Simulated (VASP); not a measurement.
# YS (I4/mmm) in VASP: a series of runs, part 2 of 2

VASP 6.6.1. The steps go on from the part before.

## (3) Single point, r2SCAN (strain +0.015 along x and y, +0.030 along z)

File POSCAR:

```
YS
1.0
    0.0000000000      2.7848047500      2.8259595000
    2.7848047500      0.0000000000      2.8259595000
    2.7848047500      2.7848047500      0.0000000000
Y S
1 1
Direct
    0.5000000000      0.5000000000      0.5000000000
    0.0000000000      0.0000000000      0.0000000000
```

File INCAR.step1:

```
SYSTEM = YS
PREC = Accurate
ENCUT = 520
ISMEAR = 0
SIGMA = 0.15
LREAL = .FALSE.
LASPH = .TRUE.
NELM = 80
NBANDS = 16
GGA = PE
ALGO = Normal
EDIFF = 1E-4
LWAVE = .TRUE.
LCHARG = .FALSE.
```

File INCAR.step2:

```
SYSTEM = YS
PREC = Accurate
ENCUT = 520
EDIFF = 1E-7
ISMEAR = 0
SIGMA = 0.15
LREAL = .FALSE.
LASPH = .TRUE.
NELM = 80
ALGO = Normal
ISIF = 2
LWAVE = .FALSE.
LCHARG = .FALSE.
METAGGA = R2SCAN
LMIXTAU = .TRUE.
NBANDS = 16
ISTART = 1
```

File KPOINTS:

```
regular mesh
0
G
  16 16 16
  0 0 0
```

Potentials or basis: VASP PAW PBE potentials, release 64 (Y_sv, S).

Command:

```console
> cat potpaw_PBE.64/Y_sv/POTCAR potpaw_PBE.64/S/POTCAR > POTCAR
> cp INCAR.step1 INCAR
> mpirun -np 1 vasp_std > vasp.out
> cp INCAR.step2 INCAR
> mpirun -np 1 vasp_std > vasp.out
```

OUTCAR:

```text
SYSTEM = YS
   PREC = Accurate
   ENCUT = 520
   EDIFF = 1E-7
   ISMEAR = 0
   LREAL = .FALSE.
   LASPH = .TRUE.
   NELM = 80
   ISIF = 2
   METAGGA = R2SCAN
   ISTART = 1

 ion  position               nearest neighbor table
   1  0.500  0.500  0.500-   2 2.78   2 2.78   2 2.78   2 2.78   2 2.83   2 2.83
   2  0.000  0.000  0.000-   1 2.78   1 2.78   1 2.78   1 2.78   1 2.83   1 2.83

  LATTYP: Found a body centered tetragonal cell.
 ALAT       =     3.9383086460
 C/A-ratio  =     1.4351132702

  Lattice vectors:

 A1 = (  -2.7848047500,   0.0000000000,   2.8259595000)
[... 628 lines left out ...]
      5      -9.1068      2.00000
      6       2.1925      2.00000
[... 8 lines left out ...]
     15      14.2139      0.00000
     16      17.9635      0.00000

 [... further k-points ...]
[... 5 lines left out ...]
  --------------------------------------------------------------------------------------
  -------------------------------------------------------------------------------------
  Total       -0.7321823     -0.7321823     -1.4351510      0.0000000     -0.0000000      0.0000000
  in kB      -26.7635904    -26.7635904    -52.4593297      0.0000000     -0.0000000      0.0000000
  external PRESSURE =     -35.3288369 kB  Pullay stress =       0.0000000 kB

 VOLUME and BASIS-vectors are now :
 -----------------------------------------------------------------------------
  energy-cutoff  :      520.00
  volume of cell :       43.83
      direct lattice vectors                 reciprocal lattice vectors
     0.000000000  2.784804750  2.825959500    -0.179545801  0.179545801  0.176931057
     2.784804750  0.000000000  2.825959500     0.179545801 -0.179545801  0.176931057
     2.784804750  2.784804750  0.000000000     0.179545801  0.179545801 -0.176931057

 POSITION                                       TOTAL-FORCE (eV/Angst)
 -----------------------------------------------------------------------------------
      2.78480      2.78480      2.82596        -0.000000      0.000000      0.000000
      0.00000      0.00000      0.00000         0.000000     -0.000000     -0.000000
 -----------------------------------------------------------------------------------
    total drift:                                0.000000     -0.000000      0.000000

  FREE ENERGIE OF THE ION-ELECTRON SYSTEM (eV)
  ---------------------------------------------------
  free  energy   TOTEN  =       -32.8185449432 eV

  energy  without entropy=      -32.8087763482  energy(sigma->0) =      -32.81366065
```

OUTCAR.step1:

```text
SYSTEM = YS
   PREC = Accurate
   ENCUT = 520
   ISMEAR = 0
   LREAL = .FALSE.
   LASPH = .TRUE.
[... 679 lines left out ...]
      2.78480      2.78480      2.82596         0.000000      0.000000     -0.000000
      0.00000      0.00000      0.00000         0.000000      0.000000      0.000000
 -----------------------------------------------------------------------------------
    total drift:                                0.000000     -0.000000      0.000000

  FREE ENERGIE OF THE ION-ELECTRON SYSTEM (eV)
  ---------------------------------------------------
  free  energy   TOTEN  =       -14.5828921422 eV

  energy  without entropy=      -14.5726149756  energy(sigma->0) =      -14.57775356
```

OSZICAR.step1:

```text
N       E                     dE             d eps       ncg     rms          rms(c)
DAV:   1     0.588358518481E+02    0.58836E+02   -0.77132E+03 11192   0.947E+02
DAV:   2    -0.113827829788E+02   -0.70219E+02   -0.66379E+02 15056   0.213E+02
DAV:   3    -0.153466810517E+02   -0.39639E+01   -0.39377E+01 18000   0.373E+01
DAV:   4    -0.154314625461E+02   -0.84781E-01   -0.84747E-01 13408   0.512E+00
DAV:   5    -0.154335074796E+02   -0.20449E-02   -0.20449E-02 15832   0.637E-01    0.230E+01
DAV:   6    -0.146468354943E+02    0.78667E+00   -0.10841E+00 13568   0.634E+00    0.175E+01
DAV:   7    -0.145911021242E+02    0.55733E-01   -0.38957E-01 16784   0.381E+00    0.694E+00
DAV:   8    -0.145842327891E+02    0.68693E-02   -0.76712E-02 13608   0.161E+00    0.595E-01
DAV:   9    -0.145831520099E+02    0.10808E-02   -0.76220E-03 13400   0.518E-01    0.210E-01
DAV:  10    -0.145829298593E+02    0.22215E-03   -0.13408E-03 13264   0.282E-01    0.133E-01
DAV:  11    -0.145828921422E+02    0.37717E-04   -0.13834E-04 10464   0.951E-02
   1 F= -.14582892E+02 E0= -.14577754E+02  d E =-.102772E-01
```

Wall time 13 min (1 thread of Intel Xeon 6975P-C (Granite Rapids), shared host); peak memory 0.41 GiB.

What came out:

* Free energy: -32.8185 eV
* Pressure: -3.5 GPa
* Band gap on the k mesh: zero (an odd number of electrons rules out a gap without spin polarisation)

Caveat: the cell differs from its parent crystal (strain +0.015 along x and y, +0.030 along z); the cell stands under tension; the PAW data sets were made with another functional, which shifts forces and pressure a little; an odd number of electrons without spin polarisation forces a metal; a magnetic or distorted state may lie lower.
